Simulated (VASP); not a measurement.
**What goes wrong when the gap of BiPbIO2 is computed with a bad input**

Aim: see how common mistakes in a band-structure run show up, on BiPbIO2. The starting structure is a computed structure from the Materials Project. The atoms were first relaxed with LDA in that cell, in a run that isn't shown, and the relaxed structure is the one below.

Method: Kohn-Sham DFT with plane waves and PAW; LDA, in VASP 6.6.1.

**1. The structure**

The structure is tetragonal, space group I4mm (No. 107). The conventional cell has a = 4.073 Å, b = 4.073 Å, c = 13.883 Å, α = 90.00°, β = 90.00°, γ = 90.00°. Nearest to Bi lie 4 O at 2.30 Å and 4 I at 3.57 Å. Nearest to Pb lie 4 O at 2.40 Å. Nearest to I lie 4 Bi at 3.57 Å. Nearest to O lie 2 Bi at 2.30 Å and 2 Pb at 2.40 Å. Farther neighbours and most contacts between anions are not listed.

Structure file:

```xyz
5
Lattice="-4.0735 0.0000 0.0000 0.0000 4.0735 0.0000 2.0367 -2.0367 -6.9416" Properties=species:S:1:pos:R:3 pbc="T T T"
Bi   -2.0367    2.0367   -2.3081
Pb    0.0000    0.0000   -4.6419
I     0.0000    0.0000   -0.1919
O     0.0000    2.0367   -3.3707
O    -2.0367    0.0000   -3.3707
```

**2. Reference bands**

INCAR

```
SYSTEM = BiPbIO2
PREC = Accurate
ENCUT = 460
EDIFF = 1E-06
NELM = 100
ISMEAR = 0
SIGMA = 0.03
LREAL = .FALSE.
ALGO = Normal
GGA = CA
NBANDS = 39
LORBIT = 11
LWAVE = .FALSE.
LCHARG = .FALSE.
KPAR = 8
LASPH = .TRUE.
```

POSCAR

```
BiPbIO2
1.0
   -4.0734620000      0.0000000000      0.0000000000
    0.0000000000      4.0734620000      0.0000000000
    2.0367310000     -2.0367310000     -6.9416400000
Bi Pb I O
1 1 1 2
Direct
    0.6662482768      0.6662482768      0.3324965535
    0.3343499540      0.3343499540      0.6686999080
    0.0138218435      0.0138218435      0.0276436871
    0.2427904628      0.7427904628      0.4855809257
    0.7427904628      0.2427904628      0.4855809257
```

KPOINTS

```
Automatic mesh
0
Gamma
6 6 6
0 0 0
```

KPOINTS_OPT

```
Line mode
8
Line-mode
Reciprocal
  0.00000000   0.00000000   0.00000000 GAMMA
  0.50000000   0.50000000  -0.50000000 X

  0.50000000   0.50000000  -0.50000000 X
  0.54304405   0.45695595  -0.50000000 Y

  0.54304405   0.45695595  -0.50000000 Y
  0.54304405   0.00000000  -0.27152203 S

  0.54304405   0.00000000  -0.27152203 S
  0.00000000   0.00000000   0.00000000 GAMMA

  0.00000000   0.00000000   0.00000000 GAMMA
  0.00000000   0.00000000   0.50000000 Z

  0.00000000   0.00000000   0.50000000 Z
  0.45695595   0.00000000   0.27152203 S1

  0.45695595   0.00000000   0.27152203 S1
  0.50000000   0.00000000   0.00000000 N

  0.50000000   0.00000000   0.00000000 N
  0.50000000   0.50000000  -0.25000000 P

  0.50000000   0.50000000  -0.25000000 P
  0.45695595   0.45695595   0.04304405 Y1

  0.45695595   0.45695595   0.04304405 Y1
  0.00000000   0.00000000   0.50000000 Z

  0.50000000   0.50000000  -0.50000000 X
  0.50000000   0.50000000  -0.25000000 P
```

Potentials, in the order of the species: Bi_d, Pb_d, I and O (LDA family, release 64).

On the command line:

```sh
$ mpirun -np 8 vasp_std
```

What it wrote:

```text
[banner, memory and clock lines left out]
running    8 mpi-ranks, on    1 nodes
 distrk:  each k-point on    1 cores,    8 groups
 distr:  one band on    1 cores,    1 groups

 POSCAR found type information on POSCAR BiPbI O
 POSCAR found :  4 types and       5 ions
|                                                                             |
|           W    W    AA    RRRRR   N    N  II  N    N   GGGG   !!!           |
|           W    W   A  A   R    R  NN   N  II  NN   N  G    G  !!!           |
|           W    W  A    A  R    R  N N  N  II  N N  N  G       !!!           |
|           W WW W  AAAAAA  RRRRR   N  N N  II  N  N N  G  GGG   !            |
|           WW  WW  A    A  R   R   N   NN  II  N   NN  G    G                |
|           W    W  A    A  R    R  N    N  II  N    N   GGGG   !!!           |
|                                                                             |
|     For optimal performance we recommend to set                             |
|       NCORE = 2 up to number-of-cores-per-socket                            |
|     NCORE specifies how many cores store one orbital (NPAR=cpu/NCORE).      |
|     This setting can greatly improve the performance of VASP for DFT.       |
|     The default, NCORE=1 might be grossly inefficient on modern             |
|     multi-core architectures or massively parallel machines. Do your        |
|     Unfortunately you need to use the default for GW and RPA                |
|     calculations (for HF NCORE is supported but not extensively tested      |
|     yet).                                                                   |
|                                                                             |

 LDA part: xc-table for (Slater(with rela. corr.)+CA(PZ))
 , standard interpolation
 POSCAR, INCAR and KPOINTS ok, starting setup
 FFT: planning ... GRIDC
 FFT: planning ... GRID_SOFT
 FFT: planning ... GRID
 WAVECAR not read
 entering main loop
       N       E                     dE             d eps       ncg     rms          rms(c)
DAV:   1     0.511378202667E+03    0.51138E+03   -0.20437E+04  2340   0.123E+03
DAV:   2     0.363105171517E+02   -0.47507E+03   -0.43957E+03  2371   0.375E+02
DAV:   3    -0.288789673731E+02   -0.65189E+02   -0.62890E+02  2852   0.150E+02
DAV:   4    -0.319691934078E+02   -0.30902E+01   -0.30740E+01  2761   0.346E+01
DAV:   5    -0.321030089938E+02   -0.13382E+00   -0.13380E+00  3364   0.751E+00    0.120E+01
DAV:   6    -0.280928422892E+02    0.40102E+01   -0.11254E+01  3522   0.376E+01    0.579E+00
DAV:   7    -0.278424962165E+02    0.25035E+00   -0.23688E+00  3081   0.958E+00    0.273E+00
DAV:   8    -0.278011099322E+02    0.41386E-01   -0.57501E-01  2787   0.361E+00    0.949E-01
DAV:   9    -0.277863838043E+02    0.14726E-01   -0.17475E-02  3672   0.139E+00    0.310E-01
DAV:  10    -0.277870301916E+02   -0.64639E-03   -0.62203E-03  3091   0.621E-01    0.150E-01
DAV:  11    -0.277868056702E+02    0.22452E-03   -0.86229E-04  3880   0.235E-01    0.302E-02
DAV:  12    -0.277868107301E+02   -0.50599E-05   -0.13738E-04  3043   0.705E-02    0.226E-02
DAV:  13    -0.277868096086E+02    0.11216E-05   -0.14921E-05  3536   0.221E-02    0.717E-03
DAV:  14    -0.277868095712E+02    0.37354E-07   -0.97034E-07  1820   0.849E-03
   1 F= -.27786810E+02 E0= -.27786810E+02  d E =-.181615E-16
 Start KPOINTS_OPT (optional k-point list driver)
k-point batch [1-30\88]
       N       E                     dE             ncg
DAV:   1     0.618178340935E+04   -0.28705E+05     2340
DAV:   2    -0.767404804694E+04   -0.13856E+05     2401
DAV:   3    -0.957217291476E+04   -0.18981E+04     2892
DAV:   4    -0.966527308799E+04   -0.93100E+02     2793
DAV:   5    -0.966911138939E+04   -0.38383E+01     3419
DAV:   6    -0.966919980397E+04   -0.88415E-01     3088
DAV:   7    -0.966920232086E+04   -0.25169E-02     3442
DAV:   8    -0.966920236575E+04   -0.44894E-04     3048
DAV:   9    -0.966920236666E+04   -0.91104E-06     1788
[...]
k-point batch [61-88\88]
       N       E                     dE             ncg
DAV:   1     0.826657400621E+04   -0.33179E+05     2184
DAV:   2    -0.467800908555E+04   -0.12945E+05     2271
DAV:   3    -0.638154724635E+04   -0.17035E+04     2674
DAV:   4    -0.646011900396E+04   -0.78572E+02     2608
DAV:   5    -0.646352111443E+04   -0.34021E+01     3247
DAV:   6    -0.646358506725E+04   -0.63953E-01     2850
DAV:   7    -0.646358725506E+04   -0.21878E-02     3247
DAV:   8    -0.646358729002E+04   -0.34955E-04     2786
DAV:   9    -0.646358729081E+04   -0.79534E-06     1711
```

It took 57 s on 8 MPI ranks of AMD EPYC 7R43, shared host; peak memory 2.3 GiB; 7.2 min of CPU time.

The logs omit lines about the potential files and the build; timing stands in the text.

Parts of OUTCAR (step 2):

```text
ion  position               nearest neighbor table
   1  0.666  0.666  0.332-   4 2.30   5 2.30   4 2.30   5 2.30   3 3.57   3 3.57   3 3.57   3 3.57
                             2 3.71   2 3.71   2 3.71   2 3.71
   2  0.334  0.334  0.669-   4 2.40   5 2.40   4 2.40   5 2.40   1 3.71   1 3.71   1 3.71   1 3.71
                             3 3.81   3 3.81   3 3.81   3 3.81
   3  0.014  0.014  0.028-   1 3.57   1 3.57   1 3.57   1 3.57   2 3.81   2 3.81   2 3.81   2 3.81

  LATTYP: Found a body centered tetragonal cell.
 ALAT       =     4.0734620000
 C/A-ratio  =     3.4082262213

 Subroutine GETGRP returns: Found  8 space group operations
 (whereof  8 operations were pure point group operations)

The static configuration has the point symmetry C_4v.

 Found     30 irreducible k-points:

   k-points           NKPTS =     30   k-points in BZ     NKDIM =     30   number of bands    NBANDS=     39

   dimension x,y,z NGX =    28 NGY =   28 NGZ =   54
   dimension x,y,z NGXF=    56 NGYF=   56 NGZF=  108

   ENCUT  =  460.0 eV  33.81 Ry    5.81 a.u.   7.12  7.12 13.14*2*pi/ulx,y,z

   NELECT =      48.0000    total number of electrons

 k-points in reciprocal lattice and weights: Automatic mesh
   0.00000000  0.00000000  0.00000000       0.005
   0.16666667  0.00000000 -0.00000000       0.037
   0.33333333  0.00000000 -0.00000000       0.037
   0.50000000  0.00000000 -0.00000000       0.019
   0.16666667  0.16666667 -0.00000000       0.037
   0.33333333  0.16666667 -0.00000000       0.074
   0.50000000  0.16666667  0.00000000       0.074
  -0.33333333  0.16666667  0.00000000       0.074
  -0.16666667  0.16666667  0.00000000       0.019
[...]
0.16666667  0.16666667  0.33333333       0.019
   0.00000000  0.00000000  0.50000000       0.005

 average (electrostatic) potential at core
       1-105.9476       2 -91.3187       3 -90.6231       4 -70.7376       5 -70.7376

 E-fermi :   4.6592

 k-point     1 :       0.0000    0.0000    0.0000
  band No.  band energies     occupation
    ...
     20       2.7645      2.00000
     21       2.9352      2.00000
     22       3.9071      2.00000
     23       4.0194      2.00000
     24       4.0194      2.00000
     25       6.0473      0.00000
     26       8.7734      0.00000
     27       9.5513      0.00000
     28       9.5513      0.00000
     29      10.6323      0.00000
    ...

 k-point     2 :       0.1667    0.0000   -0.0000
  band No.  band energies     occupation
    ...
     20       2.5573      2.00000
     21       3.1562      2.00000
     22       3.6201      2.00000
     23       4.0922      2.00000
     24       4.1279      2.00000
     25       6.8578      0.00000
     26       8.3360      0.00000
     27       9.1322      0.00000
     28       9.4489      0.00000
     29      10.2509      0.00000
    ...

 k-point     3 :       0.3333    0.0000   -0.0000
  band No.  band energies     occupation
    ...
     20       2.0959      2.00000
     21       3.1971      2.00000
     22       3.6830      2.00000
     23       4.1497      2.00000
     24       4.3632      2.00000
     25       7.6546      0.00000
     26       8.3349      0.00000
     27       8.9399      0.00000
     28       9.3424      0.00000
     29      10.1040      0.00000
    ...

  Total       -3.4297132     -3.4297132     -2.1609476      0.0000000      0.0000000      0.0000000
  in kB      -47.7066545    -47.7066545    -30.0583677      0.0000000      0.0000000      0.0000000
  external PRESSURE =     -41.8238923 kB  Pullay stress =       0.0000000 kB

  energy-cutoff  :      460.00
  volume of cell :      115.18
      direct lattice vectors                 reciprocal lattice vectors
    -4.073462000  0.000000000  0.000000000    -0.245491427  0.000000000 -0.072029088
     0.000000000  4.073462000  0.000000000     0.000000000  0.245491427 -0.072029088
     2.036731000 -2.036731000 -6.941640000     0.000000000  0.000000000 -0.144058176

 POSITION                                       TOTAL-FORCE (eV/Angst)
 -----------------------------------------------------------------------------------
     -2.03673      2.03673     -2.30807         0.000000     -0.000000      0.000500
      0.00000     -0.00000     -4.64187         0.000000     -0.000000      0.000175
      0.00000     -0.00000     -0.19189        -0.000000      0.000000     -0.001448
      0.00000      2.03673     -3.37073        -0.000000      0.000000      0.000386
     -2.03673     -0.00000     -3.37073        -0.000000      0.000000      0.000386
 -----------------------------------------------------------------------------------
    total drift:                                0.000039     -0.000039      0.000008

  FREE ENERGIE OF THE ION-ELECTRON SYSTEM (eV)
  ---------------------------------------------------
  free  energy   TOTEN  =       -27.7868095712 eV

  energy  without entropy=      -27.7868095712  energy(sigma->0) =      -27.78680957

 total charge
# of ion       s       p       d       tot
------------------------------------------
    1        1.621   0.905  10.009  12.535
    2        1.456   0.510   9.863  11.830
    3        1.513   2.778   0.009   4.300
    4        1.573   3.369   0.000   4.942
    5        1.573   3.369   0.000   4.942
--------------------------------------------------
tot          7.736  10.932  19.882  38.550

[... 3 further parts left out ...]
```

Spin-orbit coupling is off here; with elements this heavy it can split and shift levels by tenths of an eV, and by up to about 1 eV where a band edge is a 6p state. At this level the cell is under a tension of 4.2 GPa, so at these settings it is away from equilibrium.

The reference gap is 1.556 eV.

**3. Bands with a wide metal-type smearing**

A slip made on purpose: a wide metal-type smearing. Against step 2 the input has ISMEAR = 1 and SIGMA = 1 (also changed: NELM).

INCAR: that of step 2 with these lines changed.

```diff
@@ -4,5 +4,5 @@
 EDIFF = 1E-06
-NELM = 100
-ISMEAR = 0
-SIGMA = 0.03
+NELM = 60
+ISMEAR = 1
+SIGMA = 1
 LREAL = .FALSE.
```

POSCAR is that of step 2.

KPOINTS is that of step 2.

KPOINTS_OPT is that of step 2.

On the command line:

```sh
$ mpirun -np 8 vasp_std
```

What it wrote:

```text
[banner, memory and clock lines left out]
running    8 mpi-ranks, on    1 nodes
[...]
[... a notice as in an earlier step ...]

 LDA part: xc-table for (Slater(with rela. corr.)+CA(PZ))
 , standard interpolation
 POSCAR, INCAR and KPOINTS ok, starting setup
[...]
entering main loop
       N       E                     dE             d eps       ncg     rms          rms(c)
DAV:   1     0.511355838581E+03    0.51136E+03   -0.20437E+04  2340   0.123E+03
DAV:   2     0.363540452491E+02   -0.47500E+03   -0.43988E+03  2371   0.375E+02
DAV:   3    -0.288024407709E+02   -0.65156E+02   -0.62839E+02  2852   0.150E+02
DAV:   4    -0.318937347473E+02   -0.30913E+01   -0.30749E+01  2761   0.346E+01
[...]
DAV:  11    -0.276657276557E+02    0.11193E-03   -0.77910E-04  3728   0.204E-01    0.357E-02
DAV:  12    -0.276657424710E+02   -0.14815E-04   -0.91817E-05  2995   0.571E-02    0.139E-02
DAV:  13    -0.276657422805E+02    0.19051E-06   -0.59312E-06  3264   0.222E-02
   1 F= -.27665742E+02 E0= -.27759182E+02  d E =0.280320E+00
 Start KPOINTS_OPT (optional k-point list driver)
k-point batch [1-30\88]
       N       E                     dE             ncg
DAV:   1     0.618532416434E+04   -0.28702E+05     2340
DAV:   2    -0.766712725335E+04   -0.13852E+05     2401
DAV:   3    -0.956466444570E+04   -0.18975E+04     2892
DAV:   4    -0.965774697979E+04   -0.93083E+02     2801
DAV:   5    -0.966159481263E+04   -0.38478E+01     3419
DAV:   6    -0.966167992133E+04   -0.85109E-01     3088
DAV:   7    -0.966168243737E+04   -0.25160E-02     3442
DAV:   8    -0.966168248159E+04   -0.44221E-04     3040
DAV:   9    -0.966168248251E+04   -0.91774E-06     1795
[...]
k-point batch [61-88\88]
       N       E                     dE             ncg
DAV:   1     0.826906452010E+04   -0.33177E+05     2184
DAV:   2    -0.467142543851E+04   -0.12940E+05     2271
DAV:   3    -0.637450880058E+04   -0.17031E+04     2674
DAV:   4    -0.645308557282E+04   -0.78577E+02     2616
DAV:   5    -0.645649394764E+04   -0.34084E+01     3224
DAV:   6    -0.645655839231E+04   -0.64445E-01     2865
DAV:   7    -0.645656058824E+04   -0.21959E-02     3233
DAV:   8    -0.645656062323E+04   -0.34991E-04     2809
DAV:   9    -0.645656062401E+04   -0.78382E-06     1721
```

Run time: 44 s. Hardware: 8 MPI ranks; peak memory 2.4 GiB.

OUTCAR, selected parts (step 3):

```text
  Total       -3.8864201     -3.8864201     -2.2503000      0.0000000      0.0000000     -0.0000000
  in kB      -54.0593597    -54.0593597    -31.3012419      0.0000000      0.0000000     -0.0000000
  external PRESSURE =     -46.4733204 kB  Pullay stress =       0.0000000 kB

 POSITION                                       TOTAL-FORCE (eV/Angst)
 -----------------------------------------------------------------------------------
     -2.03673      2.03673     -2.30807        -0.000000      0.000000     -0.071209
      0.00000     -0.00000     -4.64187        -0.000000      0.000000      0.076464
      0.00000     -0.00000     -0.19189         0.000000     -0.000000      0.066511
      0.00000      2.03673     -3.37073         0.000000     -0.000000     -0.035883
     -2.03673     -0.00000     -3.37073         0.000000     -0.000000     -0.035883
 -----------------------------------------------------------------------------------
    total drift:                                0.000039     -0.000039     -0.000022

  FREE ENERGIE OF THE ION-ELECTRON SYSTEM (eV)
  ---------------------------------------------------
  free  energy   TOTEN  =       -27.6657422805 eV

  energy  without entropy=      -27.9460627237  energy(sigma->0) =      -27.75918243

[... 2 parts as in an earlier step ...]

[... 1 further part left out ...]
[key lines of the parts left out:]
E-fermi :   4.8585
```

With a wide metal-type smearing the gap is 1.594 eV, +0.038 eV from the reference.

[end of part 1 of 2]

[Lines on the potential files, build, host, timing and source positions are cut from VASP's logs without a mark.]

[Logs are printed without paths, hosts, clocks, repeated set-up lines and the standing remarks that a program may print on its own settings, such as how far it seeks lower states.]

[Hosts, paths, dates, database ids (printed as entryN), source tags and the programs' standing remarks are cut or masked in the printed files.]
